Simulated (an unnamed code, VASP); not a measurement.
# AlP: VASP beside the unnamed code, part 2 of 2

Aim: how closely do two programs agree when they are given the same cell, functional and k mesh? The cell is taken from a series of runs on this material, whose earlier steps may have relaxed, scaled, displaced or heated it; both programs get it as it stands.

VASP 6.6.1 and the unnamed code.

So far: Set-up; VASP: zone-centre phonons, PBE, pair 1; the unnamed code: zone-centre phonons, PBE, pair 1; Comparison.

## (5) VASP: zone-centre phonons, PBE, pair 2

Level of this step: PBE; plane waves and PAW (Al, P) (VASP).

Second derivatives magnify differences that forces hide, and they need a tight electronic threshold. The cell compared in this pair holds 42.16 Å³, against 41.96 Å³ for the pair before.

Contents of INCAR:

```
SYSTEM = AlP
PREC = Accurate
ENCUT = 500
EDIFF = 1E-08
NELM = 120
ISMEAR = 0
SIGMA = 0.01
LREAL = .FALSE.
ALGO = Normal
GGA = PE
NBANDS = 10
LORBIT = 11
LWAVE = .FALSE.
LCHARG = .FALSE.
ISIF = 2
IBRION = 8
LASPH = .TRUE.
GGA_COMPAT = .FALSE.
EFERMI = MIDGAP
KPAR = 2
```

Contents of POSCAR:

```
AlP
1.0
    0.0280535443      2.7805965639      2.7268914471
    2.7805965639      0.0280535443      2.7268914471
    2.8086501082      2.8086501082      0.0000000000
Al P
1 1
Direct
    0.9985519540      0.9985519540      0.0014480460
    0.7514480460      0.7514480460      0.7485519540
```

Contents of KPOINTS:

```
Automatic mesh
0
Gamma
12 12 12
0 0 0
```

Potentials, in the order of the species: Al and P (PBE family, release 64).

Run with:

```sh
mpirun -np 2 vasp_std
```

Numbers of over 12 decimals in the logs are rounded to 6 here.

What it wrote:

```text
[... set-up lines as in an earlier step ...]
 entering main loop
       N       E                     dE             d eps       ncg     rms          rms(c)
DAV:   1     0.115169117734E+02    0.11517E+02   -0.29925E+03  5624   0.583E+02
DAV:   2    -0.986104305431E+01   -0.21378E+02   -0.20468E+02  7402   0.907E+01
DAV:   3    -0.107032057019E+02   -0.84216E+00   -0.84058E+00  7062   0.181E+01
DAV:   4    -0.107105054658E+02   -0.72998E-02   -0.72990E-02  6832   0.198E+00
[...]
DAV:  12    -0.103712865045E+02   -0.88729E-06   -0.14379E-06  6246   0.788E-03    0.376E-03
DAV:  13    -0.103712868849E+02   -0.38040E-06   -0.36896E-07  6258   0.359E-03    0.142E-03
DAV:  14    -0.103712868913E+02   -0.63898E-08   -0.22413E-08  6700   0.933E-04
   1 F= -.10371287E+02 E0= -.10371287E+02  d E =0.000000E+00
 Linear response reoptimize wavefunctions to high precision
DAV:   1    -0.103712868789E+02    0.12400E-07   -0.25431E-09  6518   0.288E-04
DAV:   2    -0.103712868789E+02    0.35811E-11   -0.42158E-11  3134   0.501E-05
 Linear response DOF=           4
 Linear response progress:
[...]
RMM:  10    -0.495834335486E-01   -0.12657E-06   -0.53326E-09 31542   0.176E-05    0.915E-06
RMM:  11    -0.495834530504E-01   -0.19502E-07   -0.63359E-09 30110   0.786E-06    0.196E-06
RMM:  12    -0.495834521377E-01    0.91268E-09    0.89382E-09 29849   0.253E-06    0.171E-06
 first order change of Fermi-energy   0.65035E-04
 force on displaced ion       2 direction 1 :  -9.409   0.164   0.001
 Linear response progress:
  Degree of freedom:   4/  4
       N       E                     dE             d eps       ncg     rms          rms(c)
RMM:   1    -0.495531048145E-01   -0.49553E-01    0.44349E-02 13108   0.146E+00
RMM:   2    -0.485852891513E-01    0.96782E-03   -0.10455E-03  8676   0.214E-01    0.108E-01
RMM:   3    -0.488887121753E-01   -0.30342E-03   -0.12021E-04  8966   0.560E-02    0.589E-02
RMM:   4    -0.493953718309E-01   -0.50666E-03   -0.84484E-05  8989   0.439E-02    0.139E-02
[...]
RMM:   9    -0.494076117954E-01    0.12309E-06    0.25327E-09  9343   0.108E-04    0.613E-05
RMM:  10    -0.494077137309E-01   -0.10194E-06    0.39585E-09 10104   0.157E-05    0.193E-05
RMM:  11    -0.494077049016E-01    0.88293E-08    0.10981E-08  9480   0.100E-05    0.275E-06
 first order change of Fermi-energy  -0.32225E+00
 force on displaced ion       2 direction 3 :   0.000   0.000  -9.325
 Linear response finished
```

OUTCAR, selected parts (step 5):

```text
  Total       -0.3334175     -0.3334175     -0.0192098     -0.3143774      0.0000000      0.0000000
  in kB      -12.6697902    -12.6697902     -0.7299665    -11.9462679      0.0000000      0.0000000
  external PRESSURE =      -8.6898490 kB  Pullay stress =       0.0000000 kB

 POSITION                                       TOTAL-FORCE (eV/Angst)
 -----------------------------------------------------------------------------------
      2.80865      2.80865      5.44589        -0.000000     -0.000000      0.000664
      4.21298      4.21298      4.09823         0.000000      0.000000     -0.000664
 -----------------------------------------------------------------------------------
    total drift:                                0.000000      0.000000      0.000227

[... 1 part as in an earlier step ...]

[... 1 further part left out ...]
```

## (6) the unnamed code: zone-centre phonons, PBE, pair 2

The same cell, functional and mesh now go to the unnamed code, which takes its cutoff from its data sets.

The cell is taken from a series of runs on this material, whose earlier steps may have relaxed, scaled, displaced or heated it; both programs get it as it stands.

Contents of input.yaml:

```yaml
crystal:
  lattice:
    - [0.0280535443, 2.7805965639, 2.7268914471]
    - [2.7805965639, 0.0280535443, 2.7268914471]
    - [2.8086501082, 2.8086501082, 0.0]
  atoms:
    - { symbol: Al, position: [-0.001448046, -0.001448046, 0.001448046] }
    - { symbol: P, position: [0.751448046, 0.751448046, 0.748551954] }
kpoints:
  mp_grid: { grid: [12, 12, 12] }
hamiltonian:
  xc: pbe
  pseudopotentials: { kind: paw, paw: { folder: soft_1 } }
scf:
  occupations: { method: fixed }
output:
  eigenvalues: true
phonons:
  method: dfpt
```

Run with:

```sh
dft run input.yaml --threads 4 --pin off --max-ram 10240MiB --backend cpu --events-out ev --progress --plain --runs-dir out
```

What it wrote:

```text
[...]
Crystal: 2 atoms, lattice volume = 42.163 Å³
Basis set: ecut = 420 eV, 861 PW (Γ), exchange–correlation on 54×54×54 points (8 copies of the dense FFT grid, shifted against one another)
Bands: 8, of which v1, the nominal top of the filled ones, is band 4 counted from 1 (3 counted from 0)
Symmetry: 4 space group operations
k-points: 476 of 1728 (irreducible under 2 space group operations, time reversal used)
[...]
SCF converged after 8 iterations
Free energy (F): -1294.439620 eV
[...]
Internal energy: -1294.439620 eV  (E = F + TS)
E sigma→0 (E₀):  -1294.439620 eV
Fermi energy:    4.754146 eV
[...]
--- Band table (eV; the first three rows and the last of 476) ---
[...]
ASR residual: 1.775e-5 → 0.000e0 eV/Å²; symmetrization residual: 1.075e-6 eV/Å²
  ASR residual per site (eV/Å²): 4.72e-6 1.77e-5
  Γ frequencies (cm⁻¹): 0.00 0.00 0.00 418.12 419.82 425.37
[...]
```

It took 13 s on 4 threads of Arm Neoverse V2, shared host; peak memory 0.7 GiB.

## (7) Differences

Both answers:

```csv
quantity,unnamed code,VASP,difference
optical mode 1 (cm⁻¹),418.1,417.6,+0.14 %
optical mode 2 (cm⁻¹),419.8,419.3,+0.11 %
optical mode 3 (cm⁻¹),425.4,424.9,+0.12 %
```

Modes are paired by rising frequency, not by their patterns, so a pair may set unlike modes beside each other; they are those without the splitting of longitudinal modes.

## (8) Summary of results

| Item | Value |
| --- | --- |
| r.m.s. difference of the optical zone-centre modes, each program's sorted by frequency (zone-centre phonons, PBE, pair 1) | 0.51 cm⁻¹ |
| r.m.s. difference of the optical zone-centre modes, each program's sorted by frequency (zone-centre phonons, PBE, pair 2) | 0.51 cm⁻¹ |

In words: The r.m.s. difference of the optical zone-centre modes, each program's sorted by frequency is 0.51 cm⁻¹ (zone-centre phonons, PBE, pair 1). Such differences can come from data sets, numerical settings and the points named under the comparisons, not from the functional's error against experiment.

[Lines on the potential files, build, host, timing and source positions are cut from VASP's logs without a mark.]

[Logs are printed without paths, hosts, clocks, repeated set-up lines and the standing remarks that a program may print on its own settings, such as how far it seeks lower states.]

[Hosts, paths, dates, database ids (printed as entryN), source tags and the programs' standing remarks are cut or masked in the printed files.]

[VASP runs that did not converge can be left out without a line of their own.]
